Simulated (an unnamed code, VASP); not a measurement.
**Ir (Iridium): VASP beside the unnamed code**

Aim: how closely do two programs agree when they are given the same cell, functional and k mesh? The cell is taken from a series of runs on this material, whose earlier steps may have relaxed, scaled, displaced or heated it; both programs get it as it stands.

Calculated with the unnamed code; plane waves, with VASP 6.6.1 beside it; BLYP with D3(BJ).

### Step 1. The structure

The structure is cubic, space group Fm-3m (No. 225). Conventional cell: a = 3.839 Å, b = 3.839 Å, c = 3.839 Å, α = 90.00°, β = 90.00°, γ = 90.00°. Ir has 12 Ir at 2.71 Å nearest.

### Step 2. The unnamed code: relaxation of cell and atoms, BLYP with D3(BJ)

The unnamed code runs on its default PAW (the set named soft_2) files.

The relaxed volume is the usual yardstick between codes: in a stiff, nearly cubic crystal its relative difference is about their pressure difference at one cell divided by the bulk modulus.

Contents of input.yaml:

```yaml
crystal:
  lattice:
    - [0.0, 1.9197, 1.9197]
    - [1.9197, 0.0, 1.9197]
    - [1.9197, 1.9197, 0.0]
  atoms:
    - { symbol: Ir, position: [0.0, 0.0, 0.0] }
kpoints:
  mp_grid: { grid: [16, 16, 16] }
hamiltonian:
  xc: blyp
  dispersion: d3bj
scf:
  occupations: { method: gaussian, width: 0.1 }
output:
  forces: true
  stress: true
  eigenvalues: true
relax:
  adjacent_minimum: "off"
  f_tol: 0.005
  max_steps: 60
  cell: { stress_tol: 0.03 }
```

On the command line:

```bash
dft run input.yaml --threads 4 --pin off --max-ram 8192MiB --backend cpu --events-out ev --progress --plain --runs-dir out
```

Numbers of over 12 decimals in the logs are rounded to 6 here.

What it wrote:

```text
Engine: dft, x86_64-unknown-linux-gnu
Pseudopotentials: kind: paw
Pseudopotential: Ir, paw, valence charge 17, recommended cutoff 420 eV (normal), Ir.paw
Functional definition: BLYP
  parameter beta = 0.0042
  parameter a = 0.04918
  parameter b = 0.132
  parameter c = 0.2533
  parameter d = 0.349
  exchange = b88_x(beta = beta)
  correlation = lyp_c(a = a, b = b, c = c, d = d)
Crystal: 1 atoms, lattice volume = 14.149 Å³
Basis set: ecut = 420 eV, 283 PW (Γ), exchange–correlation on 40×40×40 points (8 copies of the dense FFT grid, shifted against one another)
Bands: 13, of which v1, the nominal top of the filled ones, is band 9 counted from 1 (8 counted from 0)
Symmetry: 48 space group operations
Space group: Fm-3m (ITA 225), of the structure as read, at distance tolerance 2.4e-5 Å
k-points: 145 of 4096
Non-local potential: Ir, projectors of the file, l = 0: 3, l = 1: 2, l = 2: 2, l = 3: 1
PAW form: soft (Blöchl's): semilocal exchange-correlation on the pseudo side does not see the compensation charge
PAW frozen core: Ir, regenerated for the run's functional, and the local potential with it (the file was generated under x = pbe(κ = 0.804, μ = 0.219515), c = pbe(β = 0.066725))
PAW one-centre angular grid: Ir, 590 points (default); XC on 64 Gauss nodes
Initial density: superposition of atomic densities (neutral atoms: chi_scale 0, normalization atom), corrected by the library's trained network
Initial wavefunctions: pseudopotential atomic-orbital guess
Functional: x = b88, c = lyp
SCF iter   1: F=—  HF=-11962.366516 eV  |F-HF|=—  |Δ(HF+E_count)|=         —  Δρ=1.43e-2  dr2=2.75e-2  ethr=1.77e-3  ⟨swp⟩=5.0  Hψ=9748  notcnv=0
preconditioner: auto → none  [metal: Δε(μ)=0.010 eV  Ē_g=14.337 eV  σ=0.100 eV  W_gap=0.06  n_scr=0 (ndim 8)  ℏωp=29.6 eV  f_vac=0.000  D(μ)=1.24/eV (n_scr^D=14)]
SCF iter   2: F=—  HF=-11962.359144 eV  |F-HF|=—  |Δ(HF+E_count)|=   7.37e-3  Δρ=4.39e-3  dr2=8.57e-4  ethr=1.62e-4  ⟨swp⟩=2.6  Hψ=3919  notcnv=0  defer=32
SCF iter   3: F=—  HF=-11962.359342 eV  |F-HF|=—  |Δ(HF+E_count)|=   1.98e-4  Δρ=2.00e-3  dr2=1.83e-4  ethr=5.04e-6  ⟨swp⟩=2.1  Hψ=3090  notcnv=0  defer=32
SCF iter   4: F=—  HF=-11962.359462 eV  |F-HF|=—  |Δ(HF+E_count)|=   1.20e-4  Δρ=4.23e-4  dr2=7.86e-6  ethr=1.08e-6  ⟨swp⟩=2.0  Hψ=2440  notcnv=0  defer=32
SCF iter   5: F=—  HF=-11962.359473 eV  |F-HF|=—  |Δ(HF+E_count)|=   1.10e-5  Δρ=3.81e-5  dr2=5.23e-8  ethr=4.63e-8  ⟨swp⟩=2.9  Hψ=3223  notcnv=0  defer=32
SCF iter   6: F=-11962.359473 eV  HF=-11962.359473 eV  |F-HF|=1.15e-10  |Δ(HF+E_count)|=   7.75e-8  Δρ=1.78e-6  dr2=1.23e-10  ethr=3.07e-10  ⟨swp⟩=3.5  Hψ=6942  notcnv=0
SCF 1 converged in 6 iterations: F = -11962.359473 eV  dr2 = 1.23e-10
  greatest PAW one-centre occupation: 1.000 electrons in one spin orbital (limit 2), on the Ir atom at site 0 (counted from 0), in its partial waves of l = 0
relax step   1: F+E_penalty+E_count = -11962.35947270 eV  Δ(F+E_penalty+E_count) = +0.000e0 eV  max|allowed force component| = 0.000e0 eV/Å  Δτ_max = 0.0000 Å  P = +6.119 GPa  Ω = 14.149 Å³  (6 SCF iters, dr2 threshold 1.00e-7 eV, accepted)
[...]
relax step   2: F+E_penalty+E_count = -11962.35133117 eV  Δ(F+E_penalty+E_count) = +8.142e-3 eV  max|allowed force component| = 0.000e0 eV/Å  Δτ_max = 0.0000 Å  P = -9.265 GPa  Ω = 14.802 Å³  energy of the carried Pulay correction = -2.851e-4 eV  (4 SCF iters, dr2 threshold 1.00e-7 eV, rejected (line search))
[...]
relax step   3: F+E_penalty+E_count = -11962.36382337 eV  Δ(F+E_penalty+E_count) = -4.351e-3 eV  max|allowed force component| = 0.000e0 eV/Å  Δτ_max = 0.0000 Å  P = -0.345 GPa  Ω = 14.402 Å³  energy of the carried Pulay correction = -1.119e-4 eV  (6 SCF iters, accepted)
[...]
relax step   4: F+E_penalty+E_count = -11962.36384464 eV  Δ(F+E_penalty+E_count) = -2.127e-5 eV  max|allowed force component| = 0.000e0 eV/Å  Δτ_max = 0.0000 Å  P = -0.011 GPa  Ω = 14.388 Å³  energy of the carried Pulay correction = -1.058e-4 eV  (2 SCF iters, dr2 threshold 1.00e-7 eV, accepted)
[...]
relax step   5: F+E_penalty+E_count = -11962.36393964 eV  Δ(F+E_penalty+E_count) = -9.500e-5 eV  max|allowed force component| = 0.000e0 eV/Å  Δτ_max = 0.0000 Å  P = -0.017 GPa  Ω = 14.388 Å³  stress off target by 1.71e-2 GPa  SCF on the basis re-selected at this cell (its energy is not comparable with the rows above)  (5 SCF iters)
basis re-selected at this cell: Δ(F+E_penalty+E_count) = -9.500e-5 eV, ΔP = -0.006 GPa vs the last step (what re-selecting the basis moved, of the pressure what is left beyond the Pulay correction that the steps carried, after the strain that the cell walked since its last selection, with what the two solves' SCF thresholds leave and, on support functions, any second-order correction that the steps lacked; it is no measure of the basis error at this ecutwfc). This SCF's stress stands 1.71e-2 GPa from its target on what of the cell is left free (relax.cell.stress_tol is 3.00e-2 GPa) and its largest allowed force component is 0.00e0 eV/Å (relax.f_tol is 5.00e-3 eV/Å): [rest of the remark cut]
SCF converged after 5 iterations
Free energy (F): -11962.363940 eV
Harris-Foulkes:  -11962.363940 eV  (|F-HF|=5.46e-12)
Internal energy: -11962.357592 eV  (E = F + TS)
E sigma→0 (E₀):  -11962.360766 eV
Entropy (-TS):   -0.006347 eV (-6.347 meV/atom)
Fermi energy:    25.775540 eV
--- Per-component energies (eV) ---
  E_band       = -80.774679
  E_kinetic    = 624.443667
  E_local      = -1086.571757  (includes V_loc(G=0)·N_el)
  E_nonlocal   = 71.961823
  E_hartree    = 417.614938
  E_xc         = -264.209268
  E_vxc        = -294.921971  (∫ρ·V_xc dr)
  E_paw        = -9253.136158  (= ΣΔE_a)
  E_vpaw       = -230.916339  (= ΣTr[D̂ρ^β])
  E_aug_tail   = 0.000031  (compensation charges beyond the density's cutoff)
  E_ewald      = -2470.915211
  E_disp       = -1.695808  (pairwise vdW)
  E_core_change = 0.150151  (= ΣΔE_core)
  E_smearing   = -0.006347  (= −TS)
  E_closure    = 0.000000  (closes the sum)
  Σ components = -11962.363940   (vs F -11962.363940, Δ=0.00e0)
--- Forces (eV/Å), atoms counted from 1 ---
  atom   1  Ir     0.00000000     0.00000000     0.00000000
  max |Σ_I F_I| component: 3.90e-32 eV/Å
--- Stress (GPa, compression-positive) ---
       -0.017051      -0.000000      -0.000000
       -0.000000      -0.017051      -0.000000
       -0.000000      -0.000000      -0.017051
  P = ⅓ Tr σ = -0.0171 GPa (-0.171 kbar)
--- Band table (eV; the first three rows and the last of 145) ---
  k-point 0: bands = [... 5 lower, 22.0043, 22.0043, 22.0043, 24.5980, 24.5980, 39.7850, 45.0731, 45.0731]
  k-point 1: bands = [... 5 lower, 21.9175, 22.0776, 22.0776, 24.5517, 24.5517, 40.0771, 44.3239, 45.3561]
  k-point 2: bands = [... 5 lower, 21.7064, 22.2610, 22.2610, 24.4628, 24.4628, 40.8581, 42.8295, 46.1761]
  k-point 144: bands = [... 5 lower, 21.1085, 21.1085, 24.0367, 27.2252, 33.7658, 34.8673, 34.8673, 39.1656]
--- Relaxed structure (4 steps of the walk, 3 accepted, 1 SCFs on fresh bases) ---
  F+E_penalty+E_count = -11962.36393964 eV   max|allowed force component| = 0.000e0 eV/Å   (the final SCF, on the basis selected at the relaxed cell)
  cell:  # Å, volume = 14.3881 Å³
    - [0, 1.930448, 1.930448]
    - [1.930448, 0, 1.930448]
    - [1.930448, 1.930448, 0]
  atoms:
    - { symbol: Ir, position: [0.0, 0.0, 0.0] }
```

Wall time 1.9 s (4 threads of Intel Xeon Platinum 8488C (Sapphire Rapids), shared host); peak memory 0.38 GiB.

### Step 3. VASP: relaxation of cell and atoms, BLYP with D3(BJ)

The same cell, functional (in two slightly different forms), mesh and smearing now go to VASP, with its own data sets.

Lines of VASP's logs that name or quote its potential files are left out.

Contents of INCAR:

```
PREC = Accurate
ENCUT = 600
EDIFF = 1E-6
ISMEAR = 0
SIGMA = 0.1
LREAL = False
LASPH = True
NELM = 60
ALGO = Normal
ISIF = 3
LWAVE = False
LCHARG = False
GGA = B5
ALDAX = 1.0
AGGAX = 1.0
AGGAC = 1.0
ALDAC = 0.0
IVDW = 12
VDW_S6 = 1.0
VDW_S8 = 2.6996
VDW_A1 = 0.4298
VDW_A2 = 4.2359
IBRION = 2
NSW = 80
EDIFFG = -0.005
```

Contents of POSCAR:

```
Ir
1.0
    0.0000000000      1.9197000000      1.9197000000
    1.9197000000      0.0000000000      1.9197000000
    1.9197000000      1.9197000000      0.0000000000
Ir
1
Direct
    0.0000000000      0.0000000000      0.0000000000
```

Contents of KPOINTS:

```
regular mesh
0
Gamma
  16 16 16
```

The projector-augmented-wave data sets are Ir (PBE family, release 64).

On the command line:

```bash
mpirun -np 1 vasp_std > vasp.out
```

What it wrote:

```text
[banner, memory and clock lines left out]
POSCAR found type information on POSCAR Ir
 POSCAR found :  1 types and       1 ions
|                                                                             |
|                                                                             |
|     You enforced a specific xc type in the INCAR file but a different       |
|     [... a line on the potential file left out ...]
|     I HOPE YOU KNOW WHAT YOU ARE DOING!                                     |
|                                                                             |

 LDA part: xc-table for (Slater(with rela. corr.)+VWN5), standard interpolation
 POSCAR, INCAR and KPOINTS ok, starting setup
 FFT: planning ... GRIDC
 FFT: planning ... GRID_SOFT
 FFT: planning ... GRID
 WAVECAR not read
 entering main loop
N       E                     dE             d eps       ncg     rms          rms(c)
DAV:   1     0.511383903640E+02    0.51138E+02   -0.49371E+03  2336   0.116E+03
DAV:   2    -0.709072446952E+01   -0.58229E+02   -0.56480E+02  2336   0.222E+02
DAV:   3    -0.783147270985E+01   -0.74075E+00   -0.73668E+00  3264   0.336E+01
DAV:   4    -0.783684355035E+01   -0.53708E-02   -0.53699E-02  3128   0.209E+00
DAV:   5    -0.783685882303E+01   -0.15273E-04   -0.15271E-04  3392   0.770E-02    0.154E+01
DAV:   6    -0.741653048916E+01    0.42033E+00   -0.87427E-01  2752   0.131E+01    0.620E+00
DAV:   7    -0.734187736232E+01    0.74653E-01   -0.25487E-01  3024   0.662E+00    0.133E+00
DAV:   8    -0.733784883665E+01    0.40285E-02   -0.13254E-03  2600   0.507E-01    0.625E-01
DAV:   9    -0.733647133085E+01    0.13775E-02   -0.13440E-03  2896   0.605E-01    0.389E-02
DAV:  10    -0.733647927829E+01   -0.79474E-05   -0.55570E-06  3152   0.301E-02    0.228E-02
DAV:  11    -0.733647661817E+01    0.26601E-05   -0.33587E-07  1968   0.108E-02    0.833E-04
DAV:  12    -0.733647657065E+01    0.47524E-07   -0.16950E-08  1368   0.141E-03
   1 F= -.90622219E+01 E0= -.90591234E+01  d E =-.906222E+01
[...]
2 F= -.89469533E+01 E0= -.89432954E+01  d E =0.115269E+00
[...]
3 F= -.90727715E+01 E0= -.90695626E+01  d E =-.105496E-01
       N       E                     dE             d eps       ncg     rms          rms(c)
DAV:   1    -0.739300294833E+01    0.16800E-02   -0.19190E-03  2472   0.726E-01    0.674E-02
DAV:   2    -0.739295844394E+01    0.44504E-04   -0.11820E-04  2560   0.151E-01    0.218E-02
DAV:   3    -0.739295396334E+01    0.44806E-05   -0.22513E-05  2832   0.601E-02    0.623E-03
DAV:   4    -0.739295420085E+01   -0.23750E-06   -0.46338E-07  1256   0.739E-03
   4 F= -.90727911E+01 E0= -.90695864E+01  d E =-.105692E-01
[... lines that VASP prints between these steps are left out, but for these:]
 ZBRENT: interpolating
 reached required accuracy - stopping structural energy minimisation
```

OUTCAR, selected parts (step 3):

```text
 ion  position               nearest neighbor table
   1  0.000  0.000  0.000-

----------------------------------------------------------------------------------------

  volume of cell :      14.1491

  direct lattice vectors                    reciprocal lattice vectors
     0.000000000  1.919700000  1.919700000    -0.260457363  0.260457363  0.260457363
     1.919700000  0.000000000  1.919700000     0.260457363 -0.260457363  0.260457363
     1.919700000  1.919700000  0.000000000     0.260457363  0.260457363 -0.260457363

 Following reciprocal coordinates:
            Coordinates               Weight
  0.000000  0.000000  0.000000      1.000000
  0.062500  0.000000  0.000000      8.000000
  0.125000  0.000000  0.000000      8.000000
  0.187500  0.000000  0.000000      8.000000
  0.250000  0.000000  0.000000      8.000000
  0.312500  0.000000  0.000000      8.000000
  0.375000  0.000000  0.000000      8.000000
  0.437500  0.000000  0.000000      8.000000
  0.500000  0.000000  0.000000      4.000000
  0.062500  0.062500  0.000000      6.000000
  0.125000  0.062500  0.000000     24.000000
  0.187500  0.062500  0.000000     24.000000
  0.250000  0.062500  0.000000     24.000000
  0.312500  0.062500  0.000000     24.000000
  0.375000  0.062500  0.000000     24.000000
  0.437500  0.062500  0.000000     24.000000
  0.500000  0.062500  0.000000     24.000000
 -0.437500  0.062500  0.000000     24.000000
 -0.375000  0.062500  0.000000     24.000000
[...]
band No.  band energies     occupation
      1       0.5654      2.00000
      2       6.5127      2.00000
      3       7.0599      2.00000
      4       7.0599      2.00000
      5       9.2428      2.00000
      6       9.2428      2.00000
      7      26.3058      0.00000
      8      28.0753      0.00000

 k-point     4 :       0.1875    0.0000    0.0000
  band No.  band energies     occupation
      1       1.2863      2.00000
      2       6.3233      2.00000
      3       7.2298      2.00000
      4       7.2298      2.00000
      5       9.2650      2.00000
      6       9.2650      2.00000
      7      26.2879      0.00000
      8      27.2553      0.00000

 k-point     5 :       0.2500    0.0000    0.0000
  band No.  band energies     occupation
      1       2.0552      2.00000
      2       6.3864      2.00000
      3       7.2345      2.00000
      4       7.2345      2.00000
      5       9.5649      2.00000
      6       9.5649      2.00000
      7      24.5049      0.00000
      8      27.4946      0.00000

 k-point     6 :       0.3125    0.0000    0.0000
  band No.  band energies     occupation
      1       2.5895      2.00000
      2       6.9924      2.00000
      3       7.0845      2.00000
      4       7.0846      2.00000
      5      10.1155      2.00000
      6      10.1155      2.00000
      7      22.5385      0.00000
      8      26.6648      0.00000

 [... further k-points ...]

------------------------ aborting loop because EDIFF is reached ----------------------------------------

 Edisp (eV)   -1.67984

 E8    (eV) :    -1.2724

  FORCE on cell =-STRESS in cart. coord.  units (eV):
  Direction    XX          YY          ZZ          XY          YZ          ZX
  --------------------------------------------------------------------------------------
  augment    39.37351    39.37351    39.37351    -0.00000    -0.00000    -0.00000
  -------------------------------------------------------------------------------------
  Total      -0.00376    -0.00376    -0.00376    -0.00000     0.00000     0.00000
  in kB      -0.41527    -0.41527    -0.41527    -0.00000     0.00000     0.00000
  external pressure =       -0.42 kB  Pullay stress =        0.00 kB

 VOLUME and BASIS-vectors are now :
 -----------------------------------------------------------------------------
  energy-cutoff  :      600.00
  volume of cell :       14.52
      direct lattice vectors                 reciprocal lattice vectors
     0.000000000  1.936172986  1.936172986    -0.258241388  0.258241388  0.258241388
     1.936172986 -0.000000000  1.936172986     0.258241388 -0.258241388  0.258241388
     1.936172986  1.936172986 -0.000000000     0.258241388  0.258241388 -0.258241388

 POSITION                                       TOTAL-FORCE (eV/Angst)
 -----------------------------------------------------------------------------------
      0.00000      0.00000      0.00000         0.000000      0.000000      0.000000
 -----------------------------------------------------------------------------------
    total drift:                               -0.000000      0.000000     -0.000000

  FREE ENERGIE OF THE ION-ELECTRON SYSTEM (eV)
  ---------------------------------------------------
  free  energy   TOTEN  =        -9.0727910693 eV

  energy  without entropy=       -9.0663817278  energy(sigma->0) =       -9.06958640

 reached required accuracy - stopping structural energy minimisation

[... 18 further parts left out ...]
```

### Step 4. Side by side

Known differences besides the potentials themselves: the data sets hold 17 valence electrons in the unnamed code (on its default PAW (the set named soft_2) files) and 9 in VASP; the cutoff is 420 eV in the unnamed code and 600 eV in VASP; the unnamed code makes its cores anew for this functional, VASP keeps those of its PBE data sets; VASP's log shows a relativistic correction to its local exchange, the unnamed code's none; the unnamed code adds a Pulay correction to the stress that steers its cell, VASP none. Total energies have different zeros and are not compared.

The two programs side by side:

```
                                         quantity  unnamed  VASP  difference
                                      volume (Å³)   14.39  14.52     -0.88 %
edge a after relaxation, in the typed setting (Å)   2.730  2.738     -0.30 %
```

### Step 5. What came out

- difference in volume (relaxation of cell and atoms, BLYP with D3(BJ)): -0.88 %

The difference in volume is -0.88 % (relaxation of cell and atoms, BLYP with D3(BJ)), within the 1.2 % picked in this series as the mark of a large difference, as far as the stopping tolerances let one tell. The data sets hold unlike numbers of valence electrons (17 in the unnamed code and 9 in VASP), so part of the differences may come from the potentials. Such differences can come from data sets, numerical settings and the points named under the comparisons, not from the functional's error against experiment.

[Lines on the potential files, build, host, timing and source positions are cut from VASP's logs without a mark.]

[Logs are printed without paths, hosts, clocks, repeated set-up lines and the standing remarks that a program may print on its own settings, such as how far it seeks lower states.]

[Hosts, paths, dates, database ids (printed as entryN), source tags and the programs' standing remarks are cut or masked in the printed files.]

[VASP runs that did not converge can be left out without a line of their own.]
